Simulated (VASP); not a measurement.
# ZnSe (Stilleite) in VASP: further runs

Runs on ZnSe (Stilleite). Level: PBEsol. Tasks: single point.

Everything below comes from runs of VASP 6.6.1. Logs are shortened: lines on timing, memory, paths and dates and some standing lists are left out, and cuts for length are marked.

**Experimental background.**

“Alloy Disordering Effects on the Thermal Conductivity and Energy Gap Temperature Dependence of Cd1−xZnxSe Ternary Crystals Grown by the Bridgman Method”, 2023, pmc:10253836 reports, for a bulk crystal of ZnSe at 300 K: band gap 2.695 ± 0.003 eV (an exciton energy, a little under the gap).

The results are compared with them further down.

### Step 1. The cell of the first run

It takes space group F-43m (No. 216, cubic). The conventional cell has a = 5.668 Å, b = 5.668 Å, c = 5.668 Å, α = 90.00°, β = 90.00°, γ = 90.00°. Zn (site symmetry -43m) has 4 Se at 2.45 Å within 3.2 Å. Within 3.2 Å of Se (site symmetry -43m) lie 4 Zn at 2.45 Å.

### Step 2. Single point, PBEsol

The input, INCAR:

```
SYSTEM = ZnSe
  ALGO = Normal
  EDIFF = 1E-6
  ENCUT = 520
  GGA = PS
  ISIF = 2
  ISMEAR = 0
  LASPH = .True.
  LCHARG = .False.
  LREAL = .False.
  LWAVE = .False.
  NBANDS = 16
  NELM = 80
  PREC = Accurate
  SIGMA = 0.01
```

The input, KPOINTS:

```
k-points
0
Gamma
  5 5 5
  0 0 0
```

The input, POSCAR:

```
ZnSe
1.0
    0.0000000000      2.8338000000      2.8338000000
    2.8338000000      0.0000000000      2.8338000000
    2.8338000000      2.8338000000      0.0000000000
Zn Se
1 1
Direct
    0.0000000000      0.0000000000      0.0000000000
    0.2500000000      0.2500000000      0.2500000000
```

Potentials or basis: VASP PAW PBE potentials, release 64 (Zn, Se).

Launch:

```sh
> cat potpaw_PBE.64/Zn/POTCAR potpaw_PBE.64/Se/POTCAR > POTCAR
> mpirun -np 1 vasp_std > vasp.out
```

OUTCAR:

```text
SYSTEM = ZnSe
   EDIFF = 1E-6
   ENCUT = 520
   GGA = PS
   ISIF = 2
   ISMEAR = 0
   LASPH = .True.
   LREAL = .False.
   NELM = 80
   PREC = Accurate

 ion  position               nearest neighbor table
   1  0.000  0.000  0.000-   2 2.45   2 2.45   2 2.45   2 2.45
   2  0.250  0.250  0.250-   1 2.45   1 2.45   1 2.45   1 2.45

  LATTYP: Found a face centered cubic cell.
 ALAT       =     5.6676000000

  Lattice vectors:

 A1 = (   0.0000000000,   2.8338000000,   2.8338000000)
 A2 = (   2.8338000000,   0.0000000000,   2.8338000000)
 A3 = (   2.8338000000,   2.8338000000,   0.0000000000)

Analysis of symmetry for initial positions (statically):
=====================================================================
 Subroutine PRICEL returns:
 Original cell was already a primitive cell.

 Routine SETGRP: Setting up the symmetry group for a
 face centered cubic supercell.

 Subroutine GETGRP returns: Found 24 space group operations
 (whereof 24 operations were pure point group operations)
 out of a pool of 48 trial point group operations.

The static configuration has the point symmetry T_d .

Analysis of symmetry for dynamics (positions and initial velocities):
=====================================================================
 Subroutine PRICEL returns:
 Original cell was already a primitive cell.

 Routine SETGRP: Setting up the symmetry group for a
 face centered cubic supercell.

 Subroutine GETGRP returns: Found 24 space group operations
 (whereof 24 operations were pure point group operations)
 out of a pool of 48 trial point group operations.

The dynamic configuration has the point symmetry T_d .

 Subroutine INISYM returns: Found 24 space group operations
 (whereof 24 operations are pure point group operations),
 and found     1 'primitive' translations

----------------------------------------------------------------------------------------

                                     Primitive cell

  volume of cell :      45.5132

  direct lattice vectors                    reciprocal lattice vectors
     0.000000000  2.833800000  2.833800000    -0.176441527  0.176441527  0.176441527
     2.833800000  0.000000000  2.833800000     0.176441527 -0.176441527  0.176441527
     2.833800000  2.833800000  0.000000000     0.176441527  0.176441527 -0.176441527

  length of vectors
     4.007598393  4.007598393  4.007598393     0.305605690  0.305605690  0.305605690

  position of ions in fractional coordinates (direct lattice)
     0.000000000  0.000000000  0.000000000
     0.250000000  0.250000000  0.250000000

  ion indices of the primitive-cell ions
   primitive index   ion index
                 1           1
                 2           2

----------------------------------------------------------------------------------------

 KPOINTS: k-points

Automatic generation of k-mesh.
 Grid dimensions read from file:
 generate k-points for:    5    5    5

 Generating k-lattice:

  Cartesian coordinates                     Fractional coordinates (reciprocal lattice)
    -0.035288305  0.035288305  0.035288305     0.200000000  0.000000000  0.000000000
     0.035288305 -0.035288305  0.035288305     0.000000000  0.200000000  0.000000000
     0.035288305  0.035288305 -0.035288305     0.000000000  0.000000000  0.200000000

  Length of vectors
     0.061121138  0.061121138  0.061121138

  Shift w.r.t. Gamma in fractional coordinates (k-lattice)
     0.000000000  0.000000000  0.000000000

 Subroutine IBZKPT returns following result:
 ===========================================

 Found     10 irreducible k-points:

 Following reciprocal coordinates:
            Coordinates               Weight
  0.000000  0.000000  0.000000      1.000000
  0.200000  0.000000  0.000000      8.000000
  0.400000  0.000000  0.000000      8.000000
  0.200000  0.200000  0.000000      6.000000
  0.400000  0.200000  0.000000     24.000000
 -0.400000  0.200000  0.000000     24.000000
 -0.200000  0.200000  0.000000     12.000000
  0.400000  0.400000  0.000000      6.000000
 -0.400000  0.400000  0.000000     12.000000
 -0.400000  0.400000  0.200000     24.000000
   k-points           NKPTS =     10   k-points in BZ     NKDIM =     10   number of bands    NBANDS=     16
   number of dos      NEDOS =    301   number of ions     NIONS =      2
   total plane-waves  NPLWV =  27000
   dimension x,y,z NGX =    30 NGY =   30 NGZ =   30
   dimension x,y,z NGXF=    60 NGYF=   60 NGZF=   60
   ions per type =               1   1
   NGX,Y,Z   is equivalent  to a cutoff of  12.44, 12.44, 12.44 a.u.
   NGXF,Y,Z  is equivalent  to a cutoff of  24.89, 24.89, 24.89 a.u.
 SYSTEM =  ZnSe
   PREC   = accura    normal or accurate (medium, high low for compatibility)
   ISTART =      0    job   : 0-new  1-cont  2-samecut
   ICHARG =      2    charge: 1-file 2-atom 10-const
   ISPIN  =      1    spin polarized calculation?
   LNONCOLLINEAR =      F non collinear calculations
   LSORBIT =      F    spin-orbit coupling
   LASPH  =      T    aspherical Exc in radial PAW
   ENCUT  =  520.0 eV  38.22 Ry    6.18 a.u.   7.45  7.45  7.45*2*pi/ulx,y,z
   NELM   =     80;   NELMIN=  2; NELMDL= -5     # of ELM steps
   EDIFF  = 0.1E-05   stopping-criterion for ELM
   LREAL  =      F    real-space projection
   EDIFFG = 0.1E-04   stopping-criterion for IOM
   NSW    =      0    number of steps for IOM
   IBRION =     -1    ionic relax: 0-MD 1-quasi-New 2-CG
   NFREE  =      0    steps in history (QN), initial steepest desc. (CG)
   ISIF   =      2    stress and relaxation
   ISYM   =      2    0-nonsym 1-usesym 2-fastsym
   POTIM  = 0.5000    time-step for ionic-motion
   TEBEG  =    0.0;   TEEND  =   0.0 temperature during run
   PSTRESS=    0.0 pullay stress
   NELECT =      18.0000    total number of electrons
   NUPDOWN=      -1.0000    fix difference up-down
   EMIN   =  10.00;   EMAX   =-10.00  energy-range for DOS
   EFERMI =   0.00;   METHOD = LEGACY
   ISMEAR =     0;   SIGMA  =   0.01  broadening in eV -4-tet -1-fermi 0-gaus
   EFERMI_NEDOS =   21; number of points for ismear=-14 and -15
   IALGO  =     38    algorithm
   IMIX   =      4    mixing-type and parameters
     AMIX     =   0.40;   BMIX     =  1.00
     AMIX_MAG =   1.60;   BMIX_MAG =  1.00
  volume/ion in A,a.u.               =      22.76       153.57
  Fermi-wavevector in a.u.,A,eV,Ry     =   1.201673  2.270834 19.647073  1.444019
  Thomas-Fermi vector in A             =   2.337476
   LORBIT       =      0    0 simple, 1 ext, 2 COOP (PROOUT), +10 PAW based schemes
   GGA     = PS    functional components
   LHFCALC =     F    Hartree Fock is set to
   AEXX    =    0.0000 exact exchange contribution
   IVDW    =     0    specifies the selected vdW correction
   LEPSILON=     F    determine dielectric tensor
   LRPA    =     F    only Hartree local field effects (RPA)
 non-spin polarized calculation
 Gauss-broadening in eV      SIGMA  =   0.01
  energy-cutoff  :      520.00
  volume of cell :       45.51
 maximum number of plane-waves:      1244
 NGX is ok and might be reduce to    30
   NGX = 15   NGY = 15   NGZ = 15

 number of electron      18.0000012 magnetization

 Free energy of the ion-electron system (eV)
  ---------------------------------------------------
  ext. energy  EPLUGINS =         0.00000000
  ---------------------------------------------------
  free energy    TOTEN  =        -6.75185347 eV

  energy without entropy =       -6.75185347  energy(sigma->0) =       -6.75185347

 E-fermi :   1.6124     XC(G=0):  -9.5218

 val. band max:        1.4993278872   @ k =   0.0000   0.0000   0.0000
 cond. band min:       2.6646587389   @ k =   0.0000   0.0000   0.0000
 fundamental gap:      1.1653308517
 Fermi energy:         1.6124192712

 k-point     1 :       0.0000    0.0000    0.0000
  band No.  band energies     occupation
      1     -11.7852      2.00000
      2      -5.0670      2.00000
      3      -5.0670      2.00000
      4      -5.0670      2.00000
      5      -4.6965      2.00000
      6      -4.6965      2.00000
[... 8 lines left out ...]
     15      12.9206      0.00000
     16      12.9206      0.00000

 k-point     2 :       0.2000    0.0000    0.0000
  band No.  band energies     occupation
      1     -11.5382      2.00000
      2      -5.0404      2.00000
      3      -5.0307      2.00000
      4      -5.0307      2.00000
      5      -4.6981      2.00000
      6      -4.6981      2.00000
[... 8 lines left out ...]
     15      11.7934      0.00000
     16      12.2648      0.00000

 k-point     3 :       0.4000    0.0000    0.0000
  band No.  band energies     occupation
      1     -11.0755      2.00000
      2      -4.9850      2.00000
      3      -4.9850      2.00000
      4      -4.7532      2.00000
      5      -4.6833      2.00000
      6      -4.6833      2.00000
[... 8 lines left out ...]
     15      13.3251      0.00000
     16      13.3251      0.00000

 k-point     4 :       0.2000    0.2000    0.0000
  band No.  band energies     occupation
      1     -11.4555      2.00000
      2      -5.0833      2.00000
      3      -4.9930      2.00000
      4      -4.9930      2.00000
      5      -4.7201      2.00000
      6      -4.6796      2.00000
[... 8 lines left out ...]
     15      13.4838      0.00000
     16      14.0527      0.00000

 k-point     5 :       0.4000    0.2000    0.0000
  band No.  band energies     occupation
      1     -11.0551      2.00000
      2      -5.0119      2.00000
      3      -4.9322      2.00000
      4      -4.8828      2.00000
      5      -4.6799      2.00000
      6      -4.6685      2.00000
[... 8 lines left out ...]
     15      14.3945      0.00000
     16      14.4414      0.00000

 k-point     6 :      -0.4000    0.2000    0.0000
  band No.  band energies     occupation
      1     -10.8803      2.00000
      2      -4.9713      2.00000
      3      -4.9304      2.00000
      4      -4.7245      2.00000
      5      -4.6880      2.00000
      6      -4.5186      2.00000
[... 8 lines left out ...]
     15      12.9092      0.00000
     16      14.4608      0.00000

 k-point     7 :      -0.2000    0.2000    0.0000
  band No.  band energies     occupation
      1     -11.2105      2.00000
      2      -4.9857      2.00000
      3      -4.9833      2.00000
      4      -4.9458      2.00000
      5      -4.7128      2.00000
      6      -4.6709      2.00000
[... 8 lines left out ...]
     15      13.3926      0.00000
     16      14.5308      0.00000

 k-point     8 :       0.4000    0.4000    0.0000
  band No.  band energies     occupation
      1     -10.8352      2.00000
      2      -5.0525      2.00000
      3      -4.8435      2.00000
      4      -4.8435      2.00000
      5      -4.6524      2.00000
      6      -4.6250      2.00000
[... 8 lines left out ...]
     15      14.9605      0.00000
     16      16.8473      0.00000

 k-point     9 :      -0.4000    0.4000    0.0000
  band No.  band energies     occupation
      1     -10.7223      2.00000
      2      -4.9944      2.00000
      3      -4.8421      2.00000
      4      -4.7917      2.00000
      5      -4.6667      2.00000
      6      -4.4446      2.00000
[... 8 lines left out ...]
     15      13.9688      0.00000
     16      16.3775      0.00000

 k-point    10 :      -0.4000    0.4000    0.2000
  band No.  band energies     occupation
      1     -10.7864      2.00000
      2      -4.9581      2.00000
      3      -4.8947      2.00000
      4      -4.7691      2.00000
      5      -4.6882      2.00000
      6      -4.5013      2.00000
[... 8 lines left out ...]
     15      13.9775      0.00000
     16      16.5211      0.00000

------------------------ aborting loop because EDIFF is reached ----------------------------------------

  FORCE on cell =-STRESS in cart. coord.  units (eV):
  Direction    XX          YY          ZZ          XY          YZ          ZX
  --------------------------------------------------------------------------------------
  -------------------------------------------------------------------------------------
  Total       -0.2241513     -0.2241513     -0.2241513      0.0000000     -0.0000000     -0.0000000
  in kB       -7.8906756     -7.8906756     -7.8906756      0.0000000     -0.0000000     -0.0000000
  external PRESSURE =      -7.8906756 kB  Pullay stress =       0.0000000 kB

 VOLUME and BASIS-vectors are now :
 -----------------------------------------------------------------------------
  energy-cutoff  :      520.00
  volume of cell :       45.51
      direct lattice vectors                 reciprocal lattice vectors
     0.000000000  2.833800000  2.833800000    -0.176441527  0.176441527  0.176441527
     2.833800000  0.000000000  2.833800000     0.176441527 -0.176441527  0.176441527
     2.833800000  2.833800000  0.000000000     0.176441527  0.176441527 -0.176441527

 POSITION                                       TOTAL-FORCE (eV/Angst)
 -----------------------------------------------------------------------------------
      0.00000      0.00000      0.00000         0.000000      0.000000      0.000000
      1.41690      1.41690      1.41690        -0.000000     -0.000000     -0.000000
 -----------------------------------------------------------------------------------
    total drift:                                0.000000      0.000000     -0.000000

  FREE ENERGIE OF THE ION-ELECTRON SYSTEM (eV)
  ---------------------------------------------------
  free  energy   TOTEN  =        -6.7518534742 eV

  energy  without entropy=       -6.7518534742  energy(sigma->0) =       -6.75185347
```

Run time: 20 s. Hardware: 1 thread of AMD EPYC 7R13, shared host; peak memory 0.13 GiB.

Results:

- Free energy: -6.7519 eV
- Pressure: -0.8 GPa
- Band gap on the k mesh: 1.17 eV, direct

Levels at points of the mesh, in eV from the valence-band top:
```
           k point  band 6  band 7  band 8  band 9  band 10  band 11  band 12  band 13
(0.00, 0.00, 0.00)   -6.20    0.00    0.00    0.00     1.17     5.72     5.72     5.72
```

Caveat: the PAW data sets were made with another functional, which shifts forces and pressure a little.

### Step 3. Single point, PBEsol

The input, INCAR:

```
PREC = Accurate
ENCUT = 520
EDIFF = 1E-6
ISMEAR = 0
SIGMA = 0.01
LREAL = F
LASPH = T
NELM = 60
ALGO = Normal
ISIF = 2
LWAVE = F
LCHARG = T
GGA = PS
LELF = T
LVHAR = T
NBANDS = 16
```

The input, KPOINTS:

```
regular mesh
0
Gamma
  5 5 5
```

POSCAR: that of step 2 with these lines changed.

```diff
@@ -8,3 +8,3 @@
 Direct
-    0.0000000000      0.0000000000      0.0000000000
+    0.0176441527      0.0176441527     -0.0176441527
     0.2500000000      0.2500000000      0.2500000000
```

Potentials or basis: VASP PAW PBE potentials, release 64 (Zn, Se).

Launch:

```sh
> cat potpaw_PBE.64/Zn/POTCAR potpaw_PBE.64/Se/POTCAR > POTCAR
> mpirun -np 1 vasp_std > vasp.out
```

Wall time 42 s (1 thread of AMD EPYC 7R13, shared host); peak memory 0.14 GiB.

Results (log left out):

```yaml
Free_energy: -6.7246 eV
Pressure: -0.5 GPa
Largest_force: 0.544 eV/Å
Band_gap_on_the_k_mesh: 1.07 eV, direct
```

Forces on the atoms (eV/Å):
```
Zn   0.000  0.000 -0.544
Se   0.000  0.000  0.544
```

Stress tensor (GPa, compression positive):
```
-0.44  1.84  0.00
 1.84 -0.44  0.00
 0.00  0.00 -0.69
```

Levels at points of the mesh, in eV from the valence-band top:
| k point | band 7 | band 8 | band 9 | band 10 | band 11 | band 12 |
| --- | --- | --- | --- | --- | --- | --- |
| (0.00, 0.00, 0.00) | -0.23 | -0.09 | 0.00 | 1.07 | 5.58 | 5.62 |

Caveat: the PAW data sets were made with another functional, which shifts forces and pressure a little. A hybrid or GW would open this gap; PBEsol tends to underestimate it.

[end of part 1 of 2]
